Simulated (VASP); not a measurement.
A run of VASP 6.6.1:

INCAR

```
SYSTEM = IrPt3
PREC     = Accurate       ! precision mode
ENCUT    = 520            ! plane-wave cutoff, eV
EDIFF    = 1E-7           ! SCF threshold, eV
ISMEAR   = 1              ! smearing method
SIGMA    = 0.05           ! smearing width, eV
LREAL    = .FALSE.        ! projectors in reciprocal space
LASPH    = .TRUE.         ! aspherical terms in the spheres
NELM     = 60             ! most SCF steps
ALGO     = Normal         ! electronic algorithm
ISIF     = 2              ! what is computed and relaxed
LWAVE    = .FALSE.        ! write WAVECAR
LCHARG   = .FALSE.        ! write CHGCAR
GGA      = PS             ! functional
NBANDS   = 28             ! bands
```

KPOINTS

```
Automatic mesh
0
G
  11 11 11
  0 0 0
```

Contents of POSCAR:

```
IrPt3
1.0
    3.8957410784      0.0000000000      0.0000000000
    0.0000000000      3.8957410784      0.0000000000
    0.0000000000      0.0000000000      3.8957410784
Ir Pt
1 3
Direct
    0.0000000000      0.0000000000      0.0000000000
    0.0000000000      0.5000000000      0.5000000000
    0.5000000000      0.0000000000      0.5000000000
    0.5000000000      0.5000000000      0.0000000000
```

Potentials or basis: VASP PAW PBE potentials, release 64 (Ir, Pt).

Launch:

```console
$ cat potpaw_PBE.64/Ir/POTCAR potpaw_PBE.64/Pt/POTCAR > POTCAR
$ mpirun -np 1 vasp_std > vasp.out
```

Hardware: 1 thread of Intel(R) Xeon(R) 6975P-C (Granite Rapids), with other jobs on the host.

Problem. Estimate the wall time of this run.

Solution. Wall time 38 s on 1 thread of Intel(R) Xeon(R) 6975P-C (Granite Rapids), on a shared host, peak memory 0.22 GiB. Counts: scf iterations 15, k points 56.
